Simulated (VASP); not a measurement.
Something may be wrong with this VASP 6.6.1 calculation of KScO3.

File run.py:

```python
from ase import Atoms
from ase.calculators.vasp import Vasp
from ase.dft.dos import DOS

atoms = Atoms(
    ['Sc', 'K', 'O', 'O', 'O'],
    cell=[[4.210657, 0.0, 0.0], [0.0, 4.210657, 0.0], [0.0, 0.0, 4.210657]],
    scaled_positions=[[0.507565, 0.504011, 0.506481], [-0.015727, 9.5e-05, 0.016877], [0.017751, 0.5183, 0.525217], [0.510349, 0.013095, 0.478633], [0.489162, 0.534335, -0.014693]],
    pbc=True,
)
calc = Vasp(
    directory='calc',
    xc='pbesol',
    pp='PBE',
    setups='recommended',
    pp_version='54',
    prec='Accurate',
    encut=520,
    ediff=1e-14,
    ismear=0,
    sigma=0.05,
    lreal=False,
    lasph=True,
    nelm=70,
    algo='Normal',
    isif=2,
    lwave=False,
    lcharg=False,
    lmaxmix=4,
    ivdw=12,
    lorbit=11,
    kpts=[6, 6, 6],
    gamma=True,
    nbands=27,
)
atoms.calc = calc

print('energy (eV):', atoms.get_potential_energy())
print('free energy (eV):', atoms.get_potential_energy(force_consistent=True))
print('forces (eV/A):')
print(atoms.get_forces())
print('stress (eV/A^3, Voigt):', atoms.get_stress())
print('Fermi level (eV):', calc.get_fermi_level())
dos = DOS(calc, width=0.1, window=(-10, 10), npts=301)
print('E - E_F (eV), DOS (1/eV)')
for e, g in zip(dos.get_energies(), dos.get_dos()):
    print(f'{e:8.3f} {g:10.4f}')
```

Potentials or basis: VASP PAW PBE potentials, release 54 (Sc_sv, K_sv, O).

The run is started by

```sh
$ python run.py
```

Output:

```text

```

OUTCAR:

```text
ENCUT = 520.000000
   EDIFF = 1.00e-14
   GGA = PS
[... 204 lines left out ...]
  free energy    TOTEN  =       -32.63604679 eV

  energy without entropy =      -32.62866197  energy(sigma->0) =      -32.63235438
```

Question: Diagnose the run.

Answer: The calculation hadn't finished when its time ran out. The input holds a flaw that was put in on purpose: threshold below the noise (EDIFF = 1e-14).

The VASP run behind this (5 atoms in its input) was stopped at its time limit after 5 min of wall time on one MPI rank of Intel Xeon Platinum 8488C (Sapphire Rapids). The host was shared, so the time is rough.
